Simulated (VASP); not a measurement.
# BaAs2Ru2 (I4/mmm) in VASP: further runs

BaAs2Ru2 is run at these levels: PBEsol, LDA; tasks: single point.

Program: VASP 6.6.1. These are calculated values, not measurements. Logs are shortened: lines on timing, memory, paths and dates and some standing lists are left out, and cuts for length are marked.

## Step 1: The cell of the first run

It takes space group I4/mmm (No. 139, tetragonal). The conventional cell has a = 4.152 Å, b = 4.152 Å, c = 12.250 Å, α = 90.00°, β = 90.00°, γ = 90.00°. Ba (site symmetry 4/mmm) has 10 As at 3.47 to 4.27 Å and 8 Ru at 3.70 Å and 4 Ba at 4.15 Å within 4.6 Å. As (site symmetry 4mm) has 4 Ru at 2.40 Å within 3.2 Å. Ru (site symmetry -4m2) has 4 As at 2.40 Å and 4 Ru at 2.94 Å within 3.2 Å.

## Step 2: Single point, PBEsol

File INCAR:

```
SYSTEM = BaAs2Ru2
ALGO = Normal
EDIFF = 1E-6
ENCUT = 520
GGA = PS
ISIF = 2
ISMEAR = 0
LASPH = .TRUE.
LCHARG = .FALSE.
LREAL = .FALSE.
LWAVE = .FALSE.
NBANDS = 32
NELM = 60
PREC = Accurate
SIGMA = 0.1
```

File KPOINTS:

```
k-points
0
G
  6 6 6
  0 0 0
```

File POSCAR:

```
BaAs2Ru2
1.0
   -2.0762500000      2.0762500000      6.1252000000
    2.0762500000     -2.0762500000      6.1252000000
    2.0762500000      2.0762500000     -6.1252000000
Ba As Ru
1 2 2
Direct
    0.0000000000      0.0000000000      0.0000000000
    0.6513672600      0.6513672600      0.0000000000
    0.3486327400      0.3486327400      0.0000000000
    0.7500000000      0.2500000000      0.5000000000
    0.2500000000      0.7500000000      0.5000000000
```

Potentials or basis: VASP PAW PBE potentials, release 64 (Ba_sv, As, Ru_pv).

Launch:

```bash
> cat potpaw_PBE.64/Ba_sv/POTCAR potpaw_PBE.64/As/POTCAR potpaw_PBE.64/Ru_pv/POTCAR > POTCAR
> mpirun -np 1 vasp_std > vasp.out
```

OUTCAR:

```text
SYSTEM = BaAs2Ru2
   EDIFF = 1E-6
   ENCUT = 520
   GGA = PS
   ISIF = 2
   ISMEAR = 0
   LASPH = .TRUE.
   LREAL = .FALSE.
   NELM = 60
   PREC = Accurate

 ion  position               nearest neighbor table
   1  0.000  0.000  0.000-   2 3.47   2 3.47   2 3.47   3 3.47   2 3.47   3 3.47   3 3.47   3 3.47
                             5 3.70   4 3.70   5 3.70   4 3.70   4 3.70   4 3.70   5 3.70   5 3.70
   2  0.651  0.651  0.000-   5 2.40   4 2.40   4 2.40   5 2.40   1 3.47   1 3.47   1 3.47   1 3.47

   3  0.349  0.349  0.000-   4 2.40   5 2.40   5 2.40   4 2.40   1 3.47   1 3.47   1 3.47   1 3.47

   4  0.750  0.250  0.500-   3 2.40   2 2.40   3 2.40   2 2.40   5 2.94   5 2.94   5 2.94   5 2.94
                             1 3.70   1 3.70   1 3.70   1 3.70
   5  0.250  0.750  0.500-   3 2.40   2 2.40   3 2.40   2 2.40   4 2.94   4 2.94   4 2.94   4 2.94
                             1 3.70   1 3.70   1 3.70   1 3.70

  LATTYP: Found a body centered tetragonal cell.
 ALAT       =     4.1525000000
 C/A-ratio  =     2.9501264299

  Lattice vectors:

 A1 = (  -2.0762500000,   2.0762500000,   6.1252000000)
 A2 = (   2.0762500000,  -2.0762500000,   6.1252000000)
 A3 = (   2.0762500000,   2.0762500000,  -6.1252000000)

Analysis of symmetry for initial positions (statically):
=====================================================================
 Subroutine PRICEL returns:
 Original cell was already a primitive cell.

 Routine SETGRP: Setting up the symmetry group for a
 body centered tetragonal supercell.

 Subroutine GETGRP returns: Found 16 space group operations
 (whereof 16 operations were pure point group operations)
 out of a pool of 16 trial point group operations.

The static configuration has the point symmetry D_4h.

Analysis of symmetry for dynamics (positions and initial velocities):
=====================================================================
 Subroutine PRICEL returns:
 Original cell was already a primitive cell.

 Routine SETGRP: Setting up the symmetry group for a
 body centered tetragonal supercell.

 Subroutine GETGRP returns: Found 16 space group operations
 (whereof 16 operations were pure point group operations)
 out of a pool of 16 trial point group operations.

The dynamic configuration has the point symmetry D_4h.

 Subroutine INISYM returns: Found 16 space group operations
 (whereof 16 operations are pure point group operations),
 and found     1 'primitive' translations

[... 103 lines left out ...]
   NSW    =      0    number of steps for IOM
   IBRION =     -1    ionic relax: 0-MD 1-quasi-New 2-CG
   NFREE  =      0    steps in history (QN), initial steepest desc. (CG)
   ISIF   =      2    stress and relaxation
   ISYM   =      2    0-nonsym 1-usesym 2-fastsym
   POTIM  = 0.5000    time-step for ionic-motion
   TEBEG  =    0.0;   TEEND  =   0.0 temperature during run
   PSTRESS=    0.0 pullay stress
   NELECT =      48.0000    total number of electrons
   NUPDOWN=      -1.0000    fix difference up-down
   EMIN   =  10.00;   EMAX   =-10.00  energy-range for DOS
   EFERMI =   0.00;   METHOD = LEGACY
   ISMEAR =     0;   SIGMA  =   0.10  broadening in eV -4-tet -1-fermi 0-gaus
   EFERMI_NEDOS =   21; number of points for ismear=-14 and -15
   IALGO  =     38    algorithm
   IMIX   =      4    mixing-type and parameters
     AMIX     =   0.40;   BMIX     =  1.00
     AMIX_MAG =   1.60;   BMIX_MAG =  1.00
  volume/ion in A,a.u.               =      21.12       142.55
  Fermi-wavevector in a.u.,A,eV,Ry     =   1.258661  2.378524 21.554719  1.584227
  Thomas-Fermi vector in A             =   2.392259
   LORBIT       =      0    0 simple, 1 ext, 2 COOP (PROOUT), +10 PAW based schemes
   GGA     = PS    functional components
   LHFCALC =     F    Hartree Fock is set to
   AEXX    =    0.0000 exact exchange contribution
   IVDW    =     0    specifies the selected vdW correction
   LEPSILON=     F    determine dielectric tensor
   LRPA    =     F    only Hartree local field effects (RPA)
 non-spin polarized calculation
 Gauss-broadening in eV      SIGMA  =   0.10
  energy-cutoff  :      520.00
  volume of cell :      105.62
 maximum number of plane-waves:      2863
 NGX is ok and might be reduce to    54
   NGX = 25   NGY = 25   NGZ = 25

 number of electron      48.0000003 magnetization

 Free energy of the ion-electron system (eV)
  ---------------------------------------------------
  ext. energy  EPLUGINS =         0.00000000
  ---------------------------------------------------
  free energy    TOTEN  =       -36.06739290 eV

  energy without entropy =      -36.05787809  energy(sigma->0) =      -36.06263550

 E-fermi :   6.6059     XC(G=0): -10.9488

 val. band max:        6.5917012659   @ k =   0.3333   0.1667   0.1667
 cond. band min:       6.6526025035   @ k =   0.5000   0.3333  -0.0000
 fundamental gap:      0.0609012376
 Fermi energy:         6.6058563004

 k-point     1 :       0.0000    0.0000    0.0000
  band No.  band energies     occupation
      1     -35.9437      2.00000
      2     -35.9437      2.00000
      3     -35.7214      2.00000
      4     -35.7214      2.00000
      5     -35.6340      2.00000
      6     -35.5747      2.00000
[... 829 lines left out ...]
     31      10.7808      0.00000
     32      11.3582      0.00000

 [... further k-points ...]

------------------------ aborting loop because EDIFF is reached ----------------------------------------

  FORCE on cell =-STRESS in cart. coord.  units (eV):
  Direction    XX          YY          ZZ          XY          YZ          ZX
  --------------------------------------------------------------------------------------
  -------------------------------------------------------------------------------------
  Total        0.1562679      0.1562679      0.0529535      0.0000000      0.0000000      0.0000000
  in kB        2.3705049      2.3705049      0.8032778      0.0000000      0.0000000      0.0000000
  external PRESSURE =       1.8480959 kB  Pullay stress =       0.0000000 kB

 VOLUME and BASIS-vectors are now :
 -----------------------------------------------------------------------------
  energy-cutoff  :      520.00
  volume of cell :      105.62
      direct lattice vectors                 reciprocal lattice vectors
    -2.076250000  2.076250000  6.125200000     0.000000000  0.240818784  0.081629988
     2.076250000 -2.076250000  6.125200000     0.240818784  0.000000000  0.081629988
     2.076250000  2.076250000 -6.125200000     0.240818784  0.240818784  0.000000000

 POSITION                                       TOTAL-FORCE (eV/Angst)
 -----------------------------------------------------------------------------------
      0.00000      0.00000      0.00000        -0.000000     -0.000000     -0.000000
      0.00000      0.00000      7.97951         0.000000      0.000000     -0.386100
      0.00000      0.00000      4.27089        -0.000000     -0.000000      0.386100
      0.00000      2.07625      3.06260        -0.000000     -0.000000     -0.000000
      2.07625      0.00000      3.06260        -0.000000     -0.000000      0.000000
 -----------------------------------------------------------------------------------
    total drift:                               -0.000000      0.000000      0.000000

  FREE ENERGIE OF THE ION-ELECTRON SYSTEM (eV)
  ---------------------------------------------------
  free  energy   TOTEN  =       -36.0673929039 eV

  energy  without entropy=      -36.0578780894  energy(sigma->0) =      -36.06263550
```

It took 6.2 min on 1 thread of Intel Xeon Platinum 8259CL at 2.50GHz (Skylake/Cascade Lake), shared host; peak memory 0.43 GiB.

What came out:

```yaml
Free_energy: -36.0674 eV
Pressure: 0.2 GPa
Largest_force: 0.386 eV/Å
Band_gap_on_the_k_mesh: zero (bands 24 and 25 overlap by 1.02 eV)
```

Forces in eV/Å, atoms in the order of the input:
```
Ba   0.000  0.000  0.000
As   0.000  0.000 -0.386
As   0.000  0.000  0.386
Ru   0.000  0.000  0.000
Ru   0.000  0.000  0.000
```

Levels at points of the mesh, in eV from the Fermi level:
```tsv
k point	band 20	band 21	band 22	band 23	band 24	band 25	band 26	band 27	band 28	band 29
(0.00, 0.00, 0.00)	-1.19	-1.03	-0.31	-0.19	-0.19	0.30	1.11	2.25	3.22	3.22
(0.50, 0.00, 0.00)	-2.14	-1.97	-1.85	-1.20	-1.05	1.08	1.21	2.01	2.75	2.96
(0.50, 0.50, 0.00)	-2.32	-2.28	-1.13	-1.13	-0.70	-0.69	-0.32	1.35	1.42	4.16
(0.50, 0.50, 0.50)	-1.72	-0.30	-0.29	0.24	0.24	0.54	1.11	1.54	3.29	3.29
```

Caveat: the PAW data sets were made with another functional, which shifts forces and pressure a little; spin-orbit coupling is left out, which moves the levels of the heavy elements.

## Step 3: Single point, LDA

This run uses another cell than the first one, of 20.19 Å³/atom.

File INCAR:

```
PREC = Accurate
ENCUT = 520
EDIFF = 1E-6
ISMEAR = 1
SIGMA = 0.25
LREAL = F
LASPH = T
NELM = 80
ALGO = Fast
ISIF = 2
LWAVE = F
LCHARG = F
NBANDS = 32
```

File KPOINTS:

```
Automatic mesh
0
Gamma
  12 12 12
```

File POSCAR:

```
BaAs2Ru2
1.0
   -2.0576110344      2.0576110344      5.9602034512
    2.0576110344     -2.0576110344      5.9602034512
    2.0576110344      2.0576110344     -5.9602034512
Ba As Ru
1 2 2
Direct
    0.0000000000      0.0000000000      0.0000000000
    0.6475919840      0.6475919840      0.0000000000
    0.3524080160      0.3524080160      0.0000000000
    0.7500000000      0.2500000000      0.5000000000
    0.2500000000      0.7500000000      0.5000000000
```

Potentials or basis: VASP PAW LDA potentials, release 64 (Ba_sv, As, Ru_pv).

Launch:

```bash
> cat potpaw_LDA.64/Ba_sv/POTCAR potpaw_LDA.64/As/POTCAR potpaw_LDA.64/Ru_pv/POTCAR > POTCAR
> mpirun -np 1 vasp_std > vasp.out
```

Wall time 25 min (1 thread of Intel Xeon Platinum 8259CL at 2.50GHz (Skylake/Cascade Lake), shared host); peak memory 0.66 GiB.

Results (log left out):

```yaml
Free_energy: -37.8868 eV
Pressure: 1.1 GPa
Largest_force: 0.026 eV/Å
Band_gap_on_the_k_mesh: zero (bands 24 and 25 overlap by 1.23 eV)
```

Forces on the atoms (eV/Å):
```
Ba   0.000  0.000  0.000
As   0.000  0.000 -0.026
As   0.000  0.000  0.026
Ru   0.000  0.000  0.000
Ru   0.000  0.000  0.000
```

Stress tensor (GPa, compression positive):
```
1.12 0.00 0.00
0.00 1.12 0.00
0.00 0.00 0.97
```

Levels at points of the mesh, in eV from the Fermi level:
```tsv
k point	band 20	band 21	band 22	band 23	band 24	band 25	band 26	band 27	band 28	band 29
(0.00, 0.00, 0.00)	-1.22	-1.10	-0.22	-0.20	-0.20	0.23	1.24	2.55	3.20	3.20
(0.50, 0.00, 0.00)	-2.15	-1.94	-1.84	-1.28	-1.08	1.11	1.15	2.06	2.84	3.13
(0.50, 0.50, 0.00)	-2.36	-2.19	-1.15	-0.99	-0.67	-0.66	-0.26	1.49	1.54	4.52
(0.50, 0.50, 0.50)	-1.85	-0.33	-0.19	0.31	0.31	0.67	1.24	1.66	3.43	3.43
```

Caveat: spin-orbit coupling is left out, which moves the levels of the heavy elements.
